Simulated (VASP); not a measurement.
# CsMgF3 (Pm-3m) in VASP: a series of runs, part 2 of 2

VASP 6.6.1.

### 3 Single point, PBEsol+D4

This run uses another cell than the first one, of 16.61 Å³/atom.

INCAR

```
SYSTEM = CsMgF3
ALGO = Normal
EDIFF = 1E-6
ENCUT = 600
GGA = PS
GGA_COMPAT = .FALSE.
ISIF = 2
ISMEAR = 0
IVDW = 13
LASPH = .TRUE.
LCHARG = .FALSE.
LREAL = .FALSE.
LWAVE = .FALSE.
NBANDS = 24
NELM = 120
PREC = Accurate
SIGMA = 0.01
```

KPOINTS

```
k-points
0
G
  4 4 4
  0 0 0
```

POSCAR

```
CsMgF3
1.0
    4.3628086907      0.0000000000      0.0000000000
    0.0000000000      4.3628086907      0.0000000000
    0.0000000000      0.0000000000      4.3628086907
Cs Mg F
1 1 3
Direct
    0.0000000000      0.0000000000      0.0000000000
    0.5000000000      0.5000000000      0.5000000000
    0.0000000000      0.5000000000      0.5000000000
    0.5000000000      0.0000000000      0.5000000000
    0.5000000000      0.5000000000      0.0000000000
```

Potentials or basis: VASP PAW PBE potentials, release 64 (Cs_sv, Mg, F).

Run with:

```sh
> cat potpaw_PBE.64/Cs_sv/POTCAR potpaw_PBE.64/Mg/POTCAR potpaw_PBE.64/F/POTCAR > POTCAR
> mpirun -np 1 vasp_std > vasp.out
```

OUTCAR:

```text
SYSTEM = CsMgF3
   EDIFF = 1E-6
   ENCUT = 600
   GGA = PS
   ISIF = 2
   ISMEAR = 0
   IVDW = 13
   LASPH = .TRUE.
   LREAL = .FALSE.
   NELM = 120
   PREC = Accurate

 ion  position               nearest neighbor table
   1  0.000  0.000  0.000-
   2  0.500  0.500  0.500-   3 2.18   4 2.18   5 2.18   5 2.18   4 2.18   3 2.18
   3  0.000  0.500  0.500-   2 2.18   2 2.18
   4  0.500  0.000  0.500-   2 2.18   2 2.18
   5  0.500  0.500  0.000-   2 2.18   2 2.18

  LATTYP: Found a simple cubic cell.
 ALAT       =     4.3628086907

  Lattice vectors:

 A1 = (   4.3628086907,   0.0000000000,   0.0000000000)
 A2 = (   0.0000000000,   4.3628086907,   0.0000000000)
 A3 = (   0.0000000000,   0.0000000000,   4.3628086907)

Analysis of symmetry for initial positions (statically):
=====================================================================
 Subroutine PRICEL returns:
 Original cell was already a primitive cell.

 Routine SETGRP: Setting up the symmetry group for a
 simple cubic supercell.

 Subroutine GETGRP returns: Found 48 space group operations
 (whereof 48 operations were pure point group operations)
 out of a pool of 48 trial point group operations.

The static configuration has the point symmetry O_h .

Analysis of symmetry for dynamics (positions and initial velocities):
=====================================================================
 Subroutine PRICEL returns:
 Original cell was already a primitive cell.

 Routine SETGRP: Setting up the symmetry group for a
 simple cubic supercell.

 Subroutine GETGRP returns: Found 48 space group operations
 (whereof 48 operations were pure point group operations)
 out of a pool of 48 trial point group operations.

The dynamic configuration has the point symmetry O_h .

 Subroutine INISYM returns: Found 48 space group operations
 (whereof 48 operations are pure point group operations),
 and found     1 'primitive' translations

----------------------------------------------------------------------------------------

                                     Primitive cell

  volume of cell :      83.0421

  direct lattice vectors                    reciprocal lattice vectors
     4.362808691  0.000000000  0.000000000     0.229210142  0.000000000  0.000000000
     0.000000000  4.362808691  0.000000000     0.000000000  0.229210142  0.000000000
     0.000000000  0.000000000  4.362808691     0.000000000  0.000000000  0.229210142

  length of vectors
     4.362808691  4.362808691  4.362808691     0.229210142  0.229210142  0.229210142

  position of ions in fractional coordinates (direct lattice)
     0.000000000  0.000000000  0.000000000
     0.500000000  0.500000000  0.500000000
     0.000000000  0.500000000  0.500000000
     0.500000000  0.000000000  0.500000000
     0.500000000  0.500000000  0.000000000

  ion indices of the primitive-cell ions
   primitive index   ion index
[... 23 lines left out ...]

  Shift w.r.t. Gamma in fractional coordinates (k-lattice)
     0.000000000  0.000000000  0.000000000

 Subroutine IBZKPT returns following result:
 ===========================================

 Found     10 irreducible k-points:

 Following reciprocal coordinates:
            Coordinates               Weight
  0.000000  0.000000  0.000000      1.000000
  0.250000  0.000000  0.000000      6.000000
  0.500000  0.000000  0.000000      3.000000
  0.250000  0.250000  0.000000     12.000000
  0.500000  0.250000  0.000000     12.000000
  0.500000  0.500000  0.000000      3.000000
  0.250000  0.250000  0.250000      8.000000
  0.500000  0.250000  0.250000     12.000000
  0.500000  0.500000  0.250000      6.000000
  0.500000  0.500000  0.500000      1.000000
   k-points           NKPTS =     10   k-points in BZ     NKDIM =     10   number of bands    NBANDS=     24
   number of dos      NEDOS =    301   number of ions     NIONS =      5
   total plane-waves  NPLWV =  46656
   dimension x,y,z NGX =    36 NGY =   36 NGZ =   36
   dimension x,y,z NGXF=    72 NGYF=   72 NGZF=   72
   ions per type =               1   1   3
   NGX,Y,Z   is equivalent  to a cutoff of  13.72, 13.72, 13.72 a.u.
   NGXF,Y,Z  is equivalent  to a cutoff of  27.44, 27.44, 27.44 a.u.
 SYSTEM =  CsMgF3
   PREC   = accura    normal or accurate (medium, high low for compatibility)
   ISTART =      0    job   : 0-new  1-cont  2-samecut
   ICHARG =      2    charge: 1-file 2-atom 10-const
   ISPIN  =      1    spin polarized calculation?
   LNONCOLLINEAR =      F non collinear calculations
   LSORBIT =      F    spin-orbit coupling
   LASPH  =      T    aspherical Exc in radial PAW
   ENCUT  =  600.0 eV  44.10 Ry    6.64 a.u.   8.71  8.71  8.71*2*pi/ulx,y,z
   NELM   =    120;   NELMIN=  2; NELMDL= -5     # of ELM steps
   EDIFF  = 0.1E-05   stopping-criterion for ELM
   LREAL  =      F    real-space projection
   EDIFFG = 0.1E-04   stopping-criterion for IOM
   NSW    =      0    number of steps for IOM
   IBRION =     -1    ionic relax: 0-MD 1-quasi-New 2-CG
   NFREE  =      0    steps in history (QN), initial steepest desc. (CG)
   ISIF   =      2    stress and relaxation
   ISYM   =      2    0-nonsym 1-usesym 2-fastsym
   POTIM  = 0.5000    time-step for ionic-motion
   TEBEG  =    0.0;   TEEND  =   0.0 temperature during run
   PSTRESS=    0.0 pullay stress
   NELECT =      32.0000    total number of electrons
   NUPDOWN=      -1.0000    fix difference up-down
   EMIN   =  10.00;   EMAX   =-10.00  energy-range for DOS
   EFERMI =   0.00;   METHOD = LEGACY
   ISMEAR =     0;   SIGMA  =   0.01  broadening in eV -4-tet -1-fermi 0-gaus
   EFERMI_NEDOS =   21; number of points for ismear=-14 and -15
   IALGO  =     38    algorithm
   IMIX   =      4    mixing-type and parameters
     AMIX     =   0.40;   BMIX     =  1.00
     AMIX_MAG =   1.60;   BMIX_MAG =  1.00
  volume/ion in A,a.u.               =      16.61       112.08
  Fermi-wavevector in a.u.,A,eV,Ry     =   1.191311  2.251252 19.309701  1.419223
  Thomas-Fermi vector in A             =   2.327376
   LORBIT       =      0    0 simple, 1 ext, 2 COOP (PROOUT), +10 PAW based schemes
   GGA     = PS    functional components
   LHFCALC =     F    Hartree Fock is set to
   AEXX    =    0.0000 exact exchange contribution
   IVDW    =    13    specifies the selected vdW correction
   LEPSILON=     F    determine dielectric tensor
   LRPA    =     F    only Hartree local field effects (RPA)
 non-spin polarized calculation
 Gauss-broadening in eV      SIGMA  =   0.01
  energy-cutoff  :      600.00
  volume of cell :       83.04
 maximum number of plane-waves:      2800
 NGX is ok and might be reduce to    36
   NGX = 17   NGY = 17   NGZ = 17

 number of electron      31.9999953 magnetization

 Free energy of the ion-electron system (eV)
  ---------------------------------------------------
  ext. energy  EPLUGINS =         0.00000000
  ---------------------------------------------------
  free energy    TOTEN  =       -24.37960183 eV

  energy without entropy =      -24.37960183  energy(sigma->0) =      -24.37960183

 E-fermi :  -1.6251     XC(G=0):  -9.5036

 val. band max:       -1.7096136138   @ k =   0.0000   0.0000   0.0000
 cond. band min:       4.3111255979   @ k =   0.0000   0.0000   0.0000
 fundamental gap:      6.0207392117
 Fermi energy:        -1.6251287660

 k-point     1 :       0.0000    0.0000    0.0000
  band No.  band energies     occupation
      1     -21.2632      2.00000
      2     -20.7783      2.00000
      3     -20.7783      2.00000
      4     -18.5080      2.00000
      5      -5.7959      2.00000
      6      -5.7959      2.00000
[... 259 lines left out ...]
     23      12.9225      0.00000
     24      12.9225      0.00000

------------------------ aborting loop because EDIFF is reached ----------------------------------------

  DFT-D4 for vdW energy calculation

  Edisp (eV):   -0.26280

  FORCE on cell =-STRESS in cart. coord.  units (eV):
  Direction    XX          YY          ZZ          XY          YZ          ZX
  --------------------------------------------------------------------------------------
  -------------------------------------------------------------------------------------
  Total      -3.88817    -3.88817    -3.88817    -0.00000     0.00000    -0.00000
  in kB     -75.01653   -75.01653   -75.01653    -0.00000     0.00000    -0.00000
  external pressure =      -75.02 kB  Pullay stress =        0.00 kB

 VOLUME and BASIS-vectors are now :
 -----------------------------------------------------------------------------
  energy-cutoff  :      600.00
  volume of cell :       83.04
      direct lattice vectors                 reciprocal lattice vectors
     4.362808691  0.000000000  0.000000000     0.229210142  0.000000000  0.000000000
     0.000000000  4.362808691  0.000000000     0.000000000  0.229210142  0.000000000
     0.000000000  0.000000000  4.362808691     0.000000000  0.000000000  0.229210142

 POSITION                                       TOTAL-FORCE (eV/Angst)
 -----------------------------------------------------------------------------------
      0.00000      0.00000      0.00000         0.000000      0.000000      0.000000
      2.18140      2.18140      2.18140         0.000000      0.000000      0.000000
      0.00000      2.18140      2.18140         0.000000      0.000000      0.000000
      2.18140      0.00000      2.18140         0.000000      0.000000      0.000000
      2.18140      2.18140      0.00000         0.000000      0.000000      0.000000
 -----------------------------------------------------------------------------------
    total drift:                                0.000000      0.000000      0.000000

  FREE ENERGIE OF THE ION-ELECTRON SYSTEM (eV)
  ---------------------------------------------------
  free  energy   TOTEN  =       -24.6424067111 eV

  energy  without entropy=      -24.6424067111  energy(sigma->0) =      -24.64240671
```

stdout:

```text
POSCAR found type information on POSCAR CsMgF
 POSCAR found :  3 types and       5 ions
 scaLAPACK will be used
 -----------------------------------------------------------------------------
|                                                                             |
|                                                                             |
|     You enforced a specific xc type in the INCAR file but a different       |
|     I HOPE YOU KNOW WHAT YOU ARE DOING!                                     |
|                                                                             |
 -----------------------------------------------------------------------------

 LDA part: xc-table for (Slater+PW92), standard interpolation
 POSCAR, INCAR and KPOINTS ok, starting setup
 FFT: planning ... GRIDC
 FFT: planning ... GRID_SOFT
 FFT: planning ... GRID
 WAVECAR not read
 entering main loop
```

Run time: 35 s. Hardware: 1 thread of AMD EPYC 7R13, shared host; peak memory 0.19 GiB.

Results:

* Free energy: -24.6424 eV
* Pressure: -7.5 GPa
* Band gap on the k mesh: 6.02 eV
* Dispersion energy per atom: -0.053 eV

Caveat: the cell stands under tension; the PAW data sets were made with another functional, which shifts forces and pressure a little; spin-orbit coupling is left out, which moves the levels of the heavy elements.

### 4 Single point, PBEsol+D4

This run uses another cell than the first one, of 17.22 Å³/atom.

INCAR

```
ALGO = Normal
EDIFF = 1E-6
ENCUT = 600
GGA = PS
GGA_COMPAT = F
ISIF = 2
ISMEAR = 0
IVDW = 13
LASPH = T
LCHARG = F
LREAL = F
LWAVE = F
NBANDS = 24
NELM = 120
PREC = Accurate
SIGMA = 0.01
```

KPOINTS

```
k-points
0
Gamma
  4 4 4
```

POSCAR: that of step 3 with these lines changed.

```diff
@@ -2,5 +2,5 @@
 1.0
-    4.3628086907      0.0000000000      0.0000000000
-    0.0000000000      4.3628086907      0.0000000000
-    0.0000000000      0.0000000000      4.3628086907
+    4.4160189188      0.0000000000      0.0000000000
+    0.0000000000      4.4160189188      0.0000000000
+    0.0000000000      0.0000000000      4.4160189188
 Cs Mg F
```

Run with:

```sh
> cat potpaw_PBE.64/Cs_sv/POTCAR potpaw_PBE.64/Mg/POTCAR potpaw_PBE.64/F/POTCAR > POTCAR
> mpirun -np 1 vasp_std > vasp.out
```

It took 38 s on 1 thread of AMD EPYC 7R13, shared host; peak memory 0.19 GiB.

Results (log left out):

- Free energy: -24.4924 eV
- Pressure: -8.6 GPa
- Band gap on the k mesh: 5.80 eV
- Dispersion energy per atom: -0.051 eV

Levels at points of the mesh, in eV from the valence-band top:
```csv
k point,band 14,band 15,band 16,band 17,band 18,band 19
"(0.00, 0.00, 0.00)",0.00,0.00,0.00,5.80,8.45,8.45
"(0.50, 0.00, 0.00)",-0.42,-0.32,-0.32,8.25,8.76,9.39
"(0.50, 0.50, 0.00)",-0.17,-0.17,-0.03,8.35,10.08,11.20
"(0.50, 0.50, 0.50)",-0.02,-0.02,-0.02,8.42,8.42,8.42
```

Caveat: the cell stands under tension; the PAW data sets were made with another functional, which shifts forces and pressure a little; spin-orbit coupling is left out, which moves the levels of the heavy elements.

### 5 Summary

| cell | gap on the mesh (eV) | pressure (GPa) |
| --- | --- | --- |
| a = 4.308 Å, 5 atoms | 6.26 | -6.0 |
| a = 4.363 Å, 5 atoms | 6.02 | -7.5 |
| a = 4.416 Å, 5 atoms | 5.80 | -8.6 |

Alike in all rows: task single point; level PBEsol+D4; potentials or basis VASP PAW PBE potentials, release 64 (Cs_sv, Mg, F); no spin polarisation; k mesh 4 × 4 × 4; cutoff (eV) 600; smearing gaussian 0.01 eV.

Caveats: the cell stands under tension; the PAW data sets were made with another functional, which shifts forces and pressure a little; spin-orbit coupling is left out, which moves the levels of the heavy elements.

Total energies depend on the potentials used, so only differences within one code and one set of settings carry meaning.
